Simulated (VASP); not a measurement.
# InPt3 (Pm-3m) in VASP: single point with PBEsol

Aim: the single point of InPt3 with PBEsol.

All numbers are computed with VASP 6.6.1; they aren't measurements. Logs are shortened: lines on timing, memory, paths and dates and some standing lists are left out, and cuts for length are marked.

### Step 1. The cell of the first run

It takes space group Pm-3m (No. 221, cubic). Conventional cell: a = 3.988 Å, b = 3.988 Å, c = 3.988 Å, α = 90.00°, β = 90.00°, γ = 90.00°. Within 3.7 Å of In (site symmetry m-3m) lie 12 Pt at 2.82 Å. Pt (site symmetry 4/mmm) has 4 In at 2.82 Å and 8 Pt at 2.82 Å within 3.7 Å.

### Step 2. Single point, PBEsol

INCAR reads:

```
SYSTEM = InPt3
PREC     = Accurate       ! precision mode
ENCUT    = 500            ! plane-wave cutoff, eV
EDIFF    = 1E-6           ! SCF threshold, eV
ISMEAR   = -1             ! smearing method
SIGMA    = 0.15           ! smearing width, eV
LREAL    = .False.        ! projectors in reciprocal space
LASPH    = .True.         ! aspherical terms in the spheres
NELM     = 120            ! most SCF steps
ALGO     = Normal         ! electronic algorithm
ISIF     = 2              ! what is computed and relaxed
LWAVE    = .False.        ! write WAVECAR
LCHARG   = .False.        ! write CHGCAR
GGA      = PS             ! functional
NBANDS   = 30             ! bands
GGA_COMPAT= .False.
```

KPOINTS reads:

```
regular mesh
0
Gamma
  5 5 5
  0 0 0
```

POSCAR reads:

```
InPt3
1.0
    3.9880000000      0.0000000000      0.0000000000
    0.0000000000      3.9880000000      0.0000000000
    0.0000000000      0.0000000000      3.9880000000
In Pt
1 3
Direct
    0.0000000000      0.0000000000      0.0000000000
    0.5000000000      0.5000000000      0.0000000000
    0.0000000000      0.5000000000      0.5000000000
    0.5000000000      0.0000000000      0.5000000000
```

Potentials or basis: VASP PAW PBE potentials, release 64 (In_d, Pt).

Started as:

```sh
$ cat potpaw_PBE.64/In_d/POTCAR potpaw_PBE.64/Pt/POTCAR > POTCAR
$ mpirun -np 1 vasp_std > vasp.out
```

OUTCAR:

```text
SYSTEM = InPt3
   PREC = Accurate
   ENCUT = 500
   EDIFF = 1E-6
   ISMEAR = -1
   LREAL = .False.
   LASPH = .True.
   NELM = 120
   ISIF = 2
   GGA = PS

 ion  position               nearest neighbor table
   1  0.000  0.000  0.000-   2 2.82   3 2.82   4 2.82   3 2.82   4 2.82   2 2.82   3 2.82   3 2.82
                             2 2.82   4 2.82   4 2.82   2 2.82
   2  0.500  0.500  0.000-   1 2.82   3 2.82   4 2.82   3 2.82   4 2.82   1 2.82   4 2.82   4 2.82
                             1 2.82   3 2.82   3 2.82   1 2.82
   3  0.000  0.500  0.500-   1 2.82   2 2.82   4 2.82   1 2.82   2 2.82   1 2.82   4 2.82   1 2.82
                             2 2.82   4 2.82   2 2.82   4 2.82
   4  0.500  0.000  0.500-   1 2.82   2 2.82   3 2.82   1 2.82   2 2.82   2 2.82   3 2.82   2 2.82
                             1 2.82   3 2.82   1 2.82   3 2.82

  LATTYP: Found a simple cubic cell.
 ALAT       =     3.9880000000

  Lattice vectors:

 A1 = (   3.9880000000,   0.0000000000,   0.0000000000)
 A2 = (   0.0000000000,   3.9880000000,   0.0000000000)
 A3 = (   0.0000000000,   0.0000000000,   3.9880000000)

Analysis of symmetry for initial positions (statically):
=====================================================================
 Subroutine PRICEL returns:
 Original cell was already a primitive cell.

 Routine SETGRP: Setting up the symmetry group for a
 simple cubic supercell.

 Subroutine GETGRP returns: Found 48 space group operations
 (whereof 48 operations were pure point group operations)
 out of a pool of 48 trial point group operations.

The static configuration has the point symmetry O_h .

Analysis of symmetry for dynamics (positions and initial velocities):
=====================================================================
 Subroutine PRICEL returns:
 Original cell was already a primitive cell.

 Routine SETGRP: Setting up the symmetry group for a
 simple cubic supercell.

 Subroutine GETGRP returns: Found 48 space group operations
 (whereof 48 operations were pure point group operations)
 out of a pool of 48 trial point group operations.

The dynamic configuration has the point symmetry O_h .

 Subroutine INISYM returns: Found 48 space group operations
 (whereof 48 operations are pure point group operations),
 and found     1 'primitive' translations

----------------------------------------------------------------------------------------

                                     Primitive cell

  volume of cell :      63.4257

  direct lattice vectors                    reciprocal lattice vectors
     3.988000000  0.000000000  0.000000000     0.250752257  0.000000000  0.000000000
     0.000000000  3.988000000  0.000000000     0.000000000  0.250752257  0.000000000
     0.000000000  0.000000000  3.988000000     0.000000000  0.000000000  0.250752257

  length of vectors
     3.988000000  3.988000000  3.988000000     0.250752257  0.250752257  0.250752257

  position of ions in fractional coordinates (direct lattice)
     0.000000000  0.000000000  0.000000000
     0.500000000  0.500000000  0.000000000
     0.000000000  0.500000000  0.500000000
     0.500000000  0.000000000  0.500000000

  ion indices of the primitive-cell ions
   primitive index   ion index
                 1           1
                 2           2
                 3           3
                 4           4

----------------------------------------------------------------------------------------

 KPOINTS: regular mesh

Automatic generation of k-mesh.
 Grid dimensions read from file:
 generate k-points for:    5    5    5

 Generating k-lattice:

  Cartesian coordinates                     Fractional coordinates (reciprocal lattice)
     0.050150451  0.000000000  0.000000000     0.200000000  0.000000000  0.000000000
     0.000000000  0.050150451  0.000000000     0.000000000  0.200000000  0.000000000
     0.000000000  0.000000000  0.050150451     0.000000000  0.000000000  0.200000000

  Length of vectors
     0.050150451  0.050150451  0.050150451

  Shift w.r.t. Gamma in fractional coordinates (k-lattice)
     0.000000000  0.000000000  0.000000000

 Subroutine IBZKPT returns following result:
 ===========================================

 Found     10 irreducible k-points:

 Following reciprocal coordinates:
            Coordinates               Weight
  0.000000  0.000000  0.000000      1.000000
  0.200000  0.000000  0.000000      6.000000
  0.400000  0.000000  0.000000      6.000000
  0.200000  0.200000  0.000000     12.000000
  0.400000  0.200000  0.000000     24.000000
  0.400000  0.400000  0.000000     12.000000
  0.200000  0.200000  0.200000      8.000000
  0.400000  0.200000  0.200000     24.000000
  0.400000  0.400000  0.200000     24.000000
  0.400000  0.400000  0.400000      8.000000
   k-points           NKPTS =     10   k-points in BZ     NKDIM =     10   number of bands    NBANDS=     30
   number of dos      NEDOS =    301   number of ions     NIONS =      4
   total plane-waves  NPLWV =  27000
   dimension x,y,z NGX =    30 NGY =   30 NGZ =   30
   dimension x,y,z NGXF=    60 NGYF=   60 NGZF=   60
   ions per type =               1   3
   NGX,Y,Z   is equivalent  to a cutoff of  12.51, 12.51, 12.51 a.u.
   NGXF,Y,Z  is equivalent  to a cutoff of  25.01, 25.01, 25.01 a.u.
 SYSTEM =  InPt3
   PREC   = accura    normal or accurate (medium, high low for compatibility)
   ISTART =      0    job   : 0-new  1-cont  2-samecut
   ICHARG =      2    charge: 1-file 2-atom 10-const
   ISPIN  =      1    spin polarized calculation?
   LNONCOLLINEAR =      F non collinear calculations
   LSORBIT =      F    spin-orbit coupling
   LASPH  =      T    aspherical Exc in radial PAW
   ENCUT  =  500.0 eV  36.75 Ry    6.06 a.u.   7.27  7.27  7.27*2*pi/ulx,y,z
   NELM   =    120;   NELMIN=  2; NELMDL= -5     # of ELM steps
   EDIFF  = 0.1E-05   stopping-criterion for ELM
   LREAL  =      F    real-space projection
   EDIFFG = 0.1E-04   stopping-criterion for IOM
   NSW    =      0    number of steps for IOM
   IBRION =     -1    ionic relax: 0-MD 1-quasi-New 2-CG
   NFREE  =      0    steps in history (QN), initial steepest desc. (CG)
   ISIF   =      2    stress and relaxation
   ISYM   =      2    0-nonsym 1-usesym 2-fastsym
   POTIM  = 0.5000    time-step for ionic-motion
   TEBEG  =    0.0;   TEEND  =   0.0 temperature during run
   PSTRESS=    0.0 pullay stress
   NELECT =      43.0000    total number of electrons
   NUPDOWN=      -1.0000    fix difference up-down
   EMIN   =  10.00;   EMAX   =-10.00  energy-range for DOS
   EFERMI =   0.00;   METHOD = LEGACY
   ISMEAR =    -1;   SIGMA  =   0.15  broadening in eV -4-tet -1-fermi 0-gaus
   EFERMI_NEDOS =   21; number of points for ismear=-14 and -15
   IALGO  =     38    algorithm
   IMIX   =      4    mixing-type and parameters
     AMIX     =   0.40;   BMIX     =  1.00
     AMIX_MAG =   1.60;   BMIX_MAG =  1.00
  volume/ion in A,a.u.               =      15.86       107.00
  Fermi-wavevector in a.u.,A,eV,Ry     =   1.438166  2.717741 28.141241  2.068323
  Thomas-Fermi vector in A             =   2.557163
   LORBIT       =      0    0 simple, 1 ext, 2 COOP (PROOUT), +10 PAW based schemes
   GGA     = PS    functional components
   LHFCALC =     F    Hartree Fock is set to
   AEXX    =    0.0000 exact exchange contribution
   IVDW    =     0    specifies the selected vdW correction
   LEPSILON=     F    determine dielectric tensor
   LRPA    =     F    only Hartree local field effects (RPA)
 non-spin polarized calculation
  energy-cutoff  :      500.00
  volume of cell :       63.43
 maximum number of plane-waves:      1615
 NGX is ok and might be reduce to    30
   NGX = 15   NGY = 15   NGZ = 15

 number of electron      43.0000022 magnetization

 Free energy of the ion-electron system (eV)
  ---------------------------------------------------
  ext. energy  EPLUGINS =         0.00000000
  ---------------------------------------------------
  free energy    TOTEN  =       -25.46313417 eV

  energy without entropy =      -25.27922796  energy(sigma->0) =      -25.37118106

 E-fermi :  11.0199     XC(G=0): -13.2380

 val. band max:       11.0048083818   @ k =   0.2000   0.2000   0.0000
 cond. band min:      11.0300458856   @ k =   0.0000   0.0000   0.0000
 fundamental gap:      0.0252375038
 Fermi energy:        11.0199342559

 k-point     1 :       0.0000    0.0000    0.0000
  band No.  band energies     occupation
      1      -3.2758      2.00000
      2      -3.2758      2.00000
      3      -3.2105      2.00000
      4      -3.2105      2.00000
      5      -3.2105      2.00000
      6       0.3677      2.00000
[... 22 lines left out ...]
     29      20.2093      0.00000
     30      20.2093      0.00000

 k-point     2 :       0.2000    0.0000    0.0000
  band No.  band energies     occupation
      1      -3.2508      2.00000
      2      -3.2240      2.00000
      3      -3.2043      2.00000
      4      -3.1877      2.00000
      5      -3.1877      2.00000
      6       0.8464      2.00000
[... 22 lines left out ...]
     29      20.0926      0.00000
     30      20.7179      0.00000

 k-point     3 :       0.4000    0.0000    0.0000
  band No.  band energies     occupation
      1      -3.2105      2.00000
      2      -3.1942      2.00000
      3      -3.1500      2.00000
      4      -3.1500      2.00000
      5      -3.1394      2.00000
      6       2.1994      2.00000
[... 22 lines left out ...]
     29      19.7460      0.00000
     30      21.0730      0.00000

 k-point     4 :       0.2000    0.2000    0.0000
  band No.  band energies     occupation
      1      -3.2297      2.00000
      2      -3.1873      2.00000
      3      -3.1869      2.00000
      4      -3.1802      2.00000
      5      -3.1753      2.00000
      6       1.3066      2.00000
[... 154 lines left out ...]
     29      21.7086      0.00000
     30      22.0605      0.00000

 k-point     9 :       0.4000    0.4000    0.2000
  band No.  band energies     occupation
      1      -3.2393      2.00000
      2      -3.1913      2.00000
      3      -3.1887      2.00000
      4      -3.1215      2.00000
      5      -3.0566      2.00000
      6       3.5119      2.00000
[... 22 lines left out ...]
     29      21.9811      0.00000
     30      24.0310      0.00000

 k-point    10 :       0.4000    0.4000    0.4000
  band No.  band energies     occupation
      1      -3.2506      2.00000
      2      -3.2506      2.00000
      3      -3.2485      2.00000
      4      -3.0702      2.00000
      5      -3.0702      2.00000
      6       3.2710      2.00000
[... 22 lines left out ...]
     29      24.6620      0.00000
     30      24.6623      0.00000

------------------------ aborting loop because EDIFF is reached ----------------------------------------

  FORCE on cell =-STRESS in cart. coord.  units (eV):
  Direction    XX          YY          ZZ          XY          YZ          ZX
  --------------------------------------------------------------------------------------
  -------------------------------------------------------------------------------------
  Total        0.4356475      0.4356475      0.4356475     -0.0000000     -0.0000000     -0.0000000
  in kB       11.0047543     11.0047543     11.0047543     -0.0000000     -0.0000000     -0.0000000
  external PRESSURE =      11.0047543 kB  Pullay stress =       0.0000000 kB

 VOLUME and BASIS-vectors are now :
 -----------------------------------------------------------------------------
  energy-cutoff  :      500.00
  volume of cell :       63.43
      direct lattice vectors                 reciprocal lattice vectors
     3.988000000  0.000000000  0.000000000     0.250752257  0.000000000  0.000000000
     0.000000000  3.988000000  0.000000000     0.000000000  0.250752257  0.000000000
     0.000000000  0.000000000  3.988000000     0.000000000  0.000000000  0.250752257

 POSITION                                       TOTAL-FORCE (eV/Angst)
 -----------------------------------------------------------------------------------
      0.00000      0.00000      0.00000         0.000000      0.000000      0.000000
      1.99400      1.99400      0.00000         0.000000      0.000000      0.000000
      0.00000      1.99400      1.99400         0.000000      0.000000      0.000000
      1.99400      0.00000      1.99400         0.000000      0.000000      0.000000
 -----------------------------------------------------------------------------------
    total drift:                                0.000000      0.000000     -0.000000

  FREE ENERGIE OF THE ION-ELECTRON SYSTEM (eV)
  ---------------------------------------------------
  free  energy   TOTEN  =       -25.4631341706 eV

  energy  without entropy=      -25.2792279552  energy(sigma->0) =      -25.37118106
```

Wall time 15 s (1 thread of Intel Xeon 8481C, shared host); peak memory 0.17 GiB.

What came out:

| Item | Value |
| --- | --- |
| Free energy | -25.4631 eV |
| Pressure | 1.1 GPa |
| Band gap on the k mesh | zero (an odd number of electrons rules out a gap without spin polarisation) |

Levels at points of the mesh, in eV from the Fermi level:
| k point | band 19 | band 20 | band 21 | band 22 | band 23 | band 24 |
| --- | --- | --- | --- | --- | --- | --- |
| (0.00, 0.00, 0.00) | 0.27 | 0.27 | 0.27 | 0.51 | 0.51 | 0.51 |

Caveat: the PAW data sets were made with another functional, which shifts forces and pressure a little; spin-orbit coupling is left out, which moves the levels of the heavy elements.

The gap in the log of VASP goes by the Fermi energy; the results here count the filled bands.